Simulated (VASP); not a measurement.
# Sb3Au (Im-3m) in VASP: further runs, part 3 of 3

VASP 6.6.1. Earlier steps stand in the parts before.

### Step 5. Single point, r2SCAN

This run uses another cell than the first one, of 25.91 Å³/atom.

File POSCAR:

```
Sb3Au
1.0
   -2.9590532394      2.9590532394      2.9590532394
    2.9590532394     -2.9590532394      2.9590532394
    2.9590532394      2.9590532394     -2.9590532394
Sb Au
3 1
Direct
    0.0000000000      0.5000000000      0.5000000000
    0.5000000000      0.0000000000      0.5000000000
    0.5000000000      0.5000000000      0.0000000000
    0.0000000000      0.0000000000      0.0000000000
```

File INCAR.step1:

```
SYSTEM = Sb3Au
ALGO = Normal ; EDIFF = 1E-4
ENCUT = 520 ; GGA = PE
ISMEAR = 0 ; LASPH = .True.
LCHARG = .False. ; LREAL = .False.
LWAVE = .True. ; NBANDS = 21
NELM = 100 ; PREC = Accurate
SIGMA = 0.1
```

File INCAR.step2:

```
SYSTEM = Sb3Au
ALGO = Normal ; EDIFF = 1E-6
ENCUT = 520 ; ISIF = 2
ISMEAR = 0 ; ISTART = 1
LASPH = .True. ; LCHARG = .True.
LELF = .True. ; LMIXTAU = .True.
LREAL = .False. ; LVHAR = .True.
LWAVE = .False. ; METAGGA = R2SCAN
NBANDS = 21 ; NELM = 100
PREC = Accurate ; SIGMA = 0.1
```

File KPOINTS:

```
k-points
0
Gamma
  10 10 10
  0 0 0
```

Potentials or basis: VASP PAW PBE potentials, release 64 (Sb, Au).

Run with:

```
> cat potpaw_PBE.64/Sb/POTCAR potpaw_PBE.64/Au/POTCAR > POTCAR
> cp INCAR.step1 INCAR
> mpirun -np 1 vasp_std > vasp.out
> cp INCAR.step2 INCAR
> mpirun -np 1 vasp_std > vasp.out
```

OUTCAR:

```text
SYSTEM = Sb3Au
   EDIFF = 1E-6
   ENCUT = 520
   ISIF = 2
   ISMEAR = 0
   ISTART = 1
   LASPH = .True.
   LREAL = .False.
   METAGGA = R2SCAN
   NELM = 100
   PREC = Accurate

 ion  position               nearest neighbor table
   1  0.000  0.500  0.500-   2 2.96   3 2.96   4 2.96   4 2.96   3 2.96   2 2.96
   2  0.500  0.000  0.500-   1 2.96   3 2.96   4 2.96   3 2.96   4 2.96   1 2.96
   3  0.500  0.500  0.000-   1 2.96   2 2.96   4 2.96   2 2.96   1 2.96   4 2.96
   4  0.000  0.000  0.000-   1 2.96   2 2.96   3 2.96   1 2.96   2 2.96   3 2.96

  LATTYP: Found a body centered cubic cell.
 ALAT       =     5.9181064788

  Lattice vectors:

 A1 = (  -2.9590532394,   2.9590532394,   2.9590532394)
 A2 = (   2.9590532394,  -2.9590532394,   2.9590532394)
 A3 = (   2.9590532394,   2.9590532394,  -2.9590532394)

Analysis of symmetry for initial positions (statically):
=====================================================================
 Subroutine PRICEL returns:
 Original cell was already a primitive cell.

 Routine SETGRP: Setting up the symmetry group for a
 body centered cubic supercell.

 Subroutine GETGRP returns: Found 48 space group operations
 (whereof 48 operations were pure point group operations)
 out of a pool of 48 trial point group operations.

The static configuration has the point symmetry O_h .

Analysis of symmetry for dynamics (positions and initial velocities):
=====================================================================
 Subroutine PRICEL returns:
 Original cell was already a primitive cell.

 Routine SETGRP: Setting up the symmetry group for a
 body centered cubic supercell.

 Subroutine GETGRP returns: Found 48 space group operations
 (whereof 48 operations were pure point group operations)
 out of a pool of 48 trial point group operations.

The dynamic configuration has the point symmetry O_h .

 Subroutine INISYM returns: Found 48 space group operations
 (whereof 48 operations are pure point group operations),
 and found     1 'primitive' translations

----------------------------------------------------------------------------------------

                                     Primitive cell

  volume of cell :     103.6378

  direct lattice vectors                    reciprocal lattice vectors
    -2.959053239  2.959053239  2.959053239     0.000000000  0.168972965  0.168972965
     2.959053239 -2.959053239  2.959053239     0.168972965  0.000000000  0.168972965
     2.959053239  2.959053239 -2.959053239     0.168972965  0.168972965  0.000000000

  length of vectors
     5.125230553  5.125230553  5.125230553     0.238963859  0.238963859  0.238963859

  position of ions in fractional coordinates (direct lattice)
     0.000000000  0.500000000  0.500000000
     0.500000000  0.000000000  0.500000000
     0.500000000  0.500000000  0.000000000
     0.000000000  0.000000000  0.000000000

  ion indices of the primitive-cell ions
   primitive index   ion index
                 1           1
                 2           2
                 3           3
                 4           4

----------------------------------------------------------------------------------------

 KPOINTS: k-points

Automatic generation of k-mesh.
 Grid dimensions read from file:
 generate k-points for:   10   10   10

 Generating k-lattice:

  Cartesian coordinates                     Fractional coordinates (reciprocal lattice)
     0.000000000  0.016897297  0.016897297     0.100000000  0.000000000  0.000000000
     0.016897297  0.000000000  0.016897297     0.000000000  0.100000000  0.000000000
     0.016897297  0.016897297  0.000000000     0.000000000  0.000000000  0.100000000

  Length of vectors
     0.023896386  0.023896386  0.023896386

  Shift w.r.t. Gamma in fractional coordinates (k-lattice)
     0.000000000  0.000000000  0.000000000

 Subroutine IBZKPT returns following result:
 ===========================================

 Found     47 irreducible k-points:

 Following reciprocal coordinates:
            Coordinates               Weight
  0.000000  0.000000  0.000000      1.000000
  0.100000  0.000000  0.000000     12.000000
  0.200000  0.000000  0.000000     12.000000
  0.300000  0.000000  0.000000     12.000000
  0.400000  0.000000  0.000000     12.000000
  0.500000  0.000000  0.000000      6.000000
[... 16 lines left out ...]
  0.300000  0.300000  0.100000      8.000000
 -0.300000  0.300000  0.100000     24.000000
 [... further k-points ...]
   k-points           NKPTS =     47   k-points in BZ     NKDIM =     47   number of bands    NBANDS=     21
   number of dos      NEDOS =    301   number of ions     NIONS =      4
   total plane-waves  NPLWV =  64000
   dimension x,y,z NGX =    40 NGY =   40 NGZ =   40
   dimension x,y,z NGXF=    80 NGYF=   80 NGZF=   80
   ions per type =               3   1
   NGX,Y,Z   is equivalent  to a cutoff of  12.97, 12.97, 12.97 a.u.
   NGXF,Y,Z  is equivalent  to a cutoff of  25.95, 25.95, 25.95 a.u.
 SYSTEM =  Sb3Au
   PREC   = accura    normal or accurate (medium, high low for compatibility)
   ISTART =      1    job   : 0-new  1-cont  2-samecut
   ICHARG =      0    charge: 1-file 2-atom 10-const
   ISPIN  =      1    spin polarized calculation?
   LNONCOLLINEAR =      F non collinear calculations
   LSORBIT =      F    spin-orbit coupling
   LASPH  =      T    aspherical Exc in radial PAW
   ENCUT  =  520.0 eV  38.22 Ry    6.18 a.u.   9.53  9.53  9.53*2*pi/ulx,y,z
   NELM   =    100;   NELMIN=  2; NELMDL=  0     # of ELM steps
   EDIFF  = 0.1E-05   stopping-criterion for ELM
   LREAL  =      F    real-space projection
   EDIFFG = 0.1E-04   stopping-criterion for IOM
   NSW    =      0    number of steps for IOM
   IBRION =     -1    ionic relax: 0-MD 1-quasi-New 2-CG
   NFREE  =      0    steps in history (QN), initial steepest desc. (CG)
   ISIF   =      2    stress and relaxation
   ISYM   =      2    0-nonsym 1-usesym 2-fastsym
   POTIM  = 0.5000    time-step for ionic-motion
   TEBEG  =    0.0;   TEEND  =   0.0 temperature during run
   PSTRESS=    0.0 pullay stress
   NELECT =      26.0000    total number of electrons
   NUPDOWN=      -1.0000    fix difference up-down
   EMIN   =  10.00;   EMAX   =-10.00  energy-range for DOS
   EFERMI =   0.00;   METHOD = LEGACY
   ISMEAR =     0;   SIGMA  =   0.10  broadening in eV -4-tet -1-fermi 0-gaus
   EFERMI_NEDOS =   21; number of points for ismear=-14 and -15
   IALGO  =     38    algorithm
   IMIX   =      4    mixing-type and parameters
     AMIX     =   0.40;   BMIX     =  1.00
     AMIX_MAG =   1.60;   BMIX_MAG =  1.00
  volume/ion in A,a.u.               =      25.91       174.85
  Fermi-wavevector in a.u.,A,eV,Ry     =   1.032507  1.951156 14.504784  1.066072
  Thomas-Fermi vector in A             =   2.166708
   LORBIT       =      0    0 simple, 1 ext, 2 COOP (PROOUT), +10 PAW based schemes
   METAGGA = R2SCAN    functional components
   LHFCALC =     F    Hartree Fock is set to
   AEXX    =    0.0000 exact exchange contribution
   IVDW    =     0    specifies the selected vdW correction
   LEPSILON=     F    determine dielectric tensor
   LRPA    =     F    only Hartree local field effects (RPA)
 non-spin polarized calculation
 Gauss-broadening in eV      SIGMA  =   0.10
  energy-cutoff  :      520.00
  volume of cell :      103.64
 maximum number of plane-waves:      2826
 NGX is ok and might be reduce to    40
   NGX = 19   NGY = 19   NGZ = 19

 number of electron      26.0000001 magnetization

 Free energy of the ion-electron system (eV)
  ---------------------------------------------------
  ext. energy  EPLUGINS =         0.00000000
  ---------------------------------------------------
  free energy    TOTEN  =      -127.46376668 eV

  energy without entropy =     -127.45112452  energy(sigma->0) =     -127.45744560

 E-fermi :   7.6529     XC(G=0): -10.8334

 val. band max:        7.6392934030   @ k =   0.5000   0.5000   0.4000
 cond. band min:       7.6555284910   @ k =   0.2000   0.1000   0.0000
 fundamental gap:      0.0162350880
 Fermi energy:         7.6528697665

 k-point     1 :       0.0000    0.0000    0.0000
  band No.  band energies     occupation
      1      -5.3588      2.00000
      2      -0.0522      2.00000
      3      -0.0522      2.00000
      4       3.2310      2.00000
      5       3.2310      2.00000
      6       3.2310      2.00000
[... 565 lines left out ...]
     20      14.4602      0.00000
     21      14.6102      0.00000

 [... further k-points ...]

------------------------ aborting loop because EDIFF is reached ----------------------------------------

  FORCE on cell =-STRESS in cart. coord.  units (eV):
  Direction    XX          YY          ZZ          XY          YZ          ZX
  --------------------------------------------------------------------------------------
  -------------------------------------------------------------------------------------
  Total       -0.0114767     -0.0114767     -0.0114767      0.0000000      0.0000000      0.0000000
  in kB       -0.1774235     -0.1774235     -0.1774235      0.0000000      0.0000000      0.0000000
  external PRESSURE =      -0.1774235 kB  Pullay stress =       0.0000000 kB

 VOLUME and BASIS-vectors are now :
 -----------------------------------------------------------------------------
  energy-cutoff  :      520.00
  volume of cell :      103.64
      direct lattice vectors                 reciprocal lattice vectors
    -2.959053239  2.959053239  2.959053239     0.000000000  0.168972965  0.168972965
     2.959053239 -2.959053239  2.959053239     0.168972965  0.000000000  0.168972965
     2.959053239  2.959053239 -2.959053239     0.168972965  0.168972965  0.000000000

 POSITION                                       TOTAL-FORCE (eV/Angst)
 -----------------------------------------------------------------------------------
      2.95905      0.00000      0.00000         0.000000     -0.000000     -0.000000
      0.00000      2.95905      0.00000         0.000000      0.000000      0.000000
      0.00000      0.00000      2.95905        -0.000000      0.000000     -0.000000
      0.00000      0.00000      0.00000         0.000000     -0.000000      0.000000
 -----------------------------------------------------------------------------------
    total drift:                               -0.000000      0.000000      0.000000

  FREE ENERGIE OF THE ION-ELECTRON SYSTEM (eV)
  ---------------------------------------------------
  free  energy   TOTEN  =      -127.4637666826 eV

  energy  without entropy=     -127.4511245168  energy(sigma->0) =     -127.45744560
```

Run time: 4.4 min. Hardware: 1 thread of Intel Xeon 8259CL, shared host; peak memory 0.32 GiB.

What came out:

```yaml
Free_energy: -127.4638 eV
Pressure: 0.0 GPa
Band_gap_on_the_k_mesh: zero (bands 13 and 14 overlap by 3.30 eV)
```

Levels at points of the mesh, in eV from the Fermi level:
```tsv
k point	band 9	band 10	band 11	band 12	band 13	band 14	band 15	band 16	band 17	band 18
(0.00, 0.00, 0.00)	-4.10	-3.52	-3.52	-1.72	-1.72	-1.72	-1.03	4.03	4.03	4.03
(0.50, 0.00, 0.00)	-3.30	-3.20	-2.42	-0.62	-0.03	0.11	1.33	2.86	5.08	5.46
(0.50, 0.50, 0.50)	-4.26	-3.87	-3.87	-0.22	-0.22	-0.22	0.71	6.79	6.79	6.79
```

Caveat: the PAW data sets were made with another functional, which shifts forces and pressure a little; spin-orbit coupling is left out, which moves the levels of the heavy elements.

### Step 6. Single point, r2SCAN (26.69 Å³/atom)

This run uses another cell than the first one, of 26.69 Å³/atom.

File POSCAR:

```
Sb3Au
1.0
   -2.9883527017      2.9883527017      2.9883527017
    2.9883527017     -2.9883527017      2.9883527017
    2.9883527017      2.9883527017     -2.9883527017
Sb Au
3 1
Direct
    0.0000000000      0.5000000000      0.5000000000
    0.5000000000      0.0000000000      0.5000000000
    0.5000000000      0.5000000000      0.0000000000
    0.0000000000      0.0000000000      0.0000000000
```

File INCAR.step1:

```
PREC = Accurate
ENCUT = 520
ISMEAR = 0
SIGMA = 0.1
LREAL = F
LASPH = T
NELM = 80
NBANDS = 21
GGA = PE
ALGO = Normal
EDIFF = 1E-4
LWAVE = T
LCHARG = F
```

File INCAR.step2:

```
PREC = Accurate
ENCUT = 520
EDIFF = 1E-6
ISMEAR = 0
SIGMA = 0.1
LREAL = F
LASPH = T
NELM = 80
ALGO = Normal
ISIF = 2
LWAVE = F
LCHARG = T
METAGGA = R2SCAN
LMIXTAU = T
LELF = T
LVHAR = T
NBANDS = 21
ISTART = 1
```

File KPOINTS:

```
regular mesh
0
Gamma
  10 10 10
```

Potentials or basis: VASP PAW PBE potentials, release 64 (Sb, Au).

Run with:

```
> cat potpaw_PBE.64/Sb/POTCAR potpaw_PBE.64/Au/POTCAR > POTCAR
> cp INCAR.step1 INCAR
> mpirun -np 1 vasp_std > vasp.out
> cp INCAR.step2 INCAR
> mpirun -np 1 vasp_std > vasp.out
```

It took 4.7 min on 1 thread of Intel Xeon 8259CL, shared host; peak memory 0.32 GiB.

The run converged. Its results:

| Quantity | Value |
| --- | --- |
| Free energy | -127.4432 eV |
| Pressure | -2.1 GPa |
| Band gap on the k mesh | zero (bands 13 and 14 overlap by 3.17 eV) |

Levels at points of the mesh, in eV from the Fermi level:
| k point | band 10 | band 11 | band 12 | band 13 | band 14 | band 15 | band 16 | band 17 |
| --- | --- | --- | --- | --- | --- | --- | --- | --- |
| (0.00, 0.00, 0.00) | -3.48 | -3.48 | -1.63 | -1.63 | -1.63 | -1.02 | 4.07 | 4.07 |
| (0.50, 0.00, 0.00) | -3.12 | -2.30 | -0.59 | -0.04 | 0.10 | 1.24 | 2.75 | 5.05 |
| (0.50, 0.50, 0.50) | -3.78 | -3.78 | -0.20 | -0.20 | -0.20 | 0.54 | 6.67 | 6.67 |

Caveat: the PAW data sets were made with another functional, which shifts forces and pressure a little; spin-orbit coupling is left out, which moves the levels of the heavy elements.

### Step 7. Summary

| cell | gap on the mesh (eV) | pressure (GPa) |
| --- | --- | --- |
| a = 5.021 Å, angles 109.5°, 4 atoms | none | 5.4 |
| a = 5.073 Å, angles 109.5°, 4 atoms | none | 2.4 |
| a = 5.125 Å, angles 109.5°, 4 atoms | none | 0.0 |
| a = 5.176 Å, angles 109.5°, 4 atoms | none | -2.1 |

Alike in all rows: task single point; level r2SCAN; potentials or basis VASP PAW PBE potentials, release 64 (Sb, Au); no spin polarisation; k mesh 10 × 10 × 10; cutoff (eV) 520; smearing gaussian 0.1 eV.

Caveats: the PAW data sets were made with another functional, which shifts forces and pressure a little; spin-orbit coupling is left out, which moves the levels of the heavy elements; the cell stands under pressure (at least some runs).

Total energies depend on the potentials used, so only differences within one code and one set of settings carry meaning.

The gap in the log of VASP goes by the Fermi energy; the results here count the filled bands.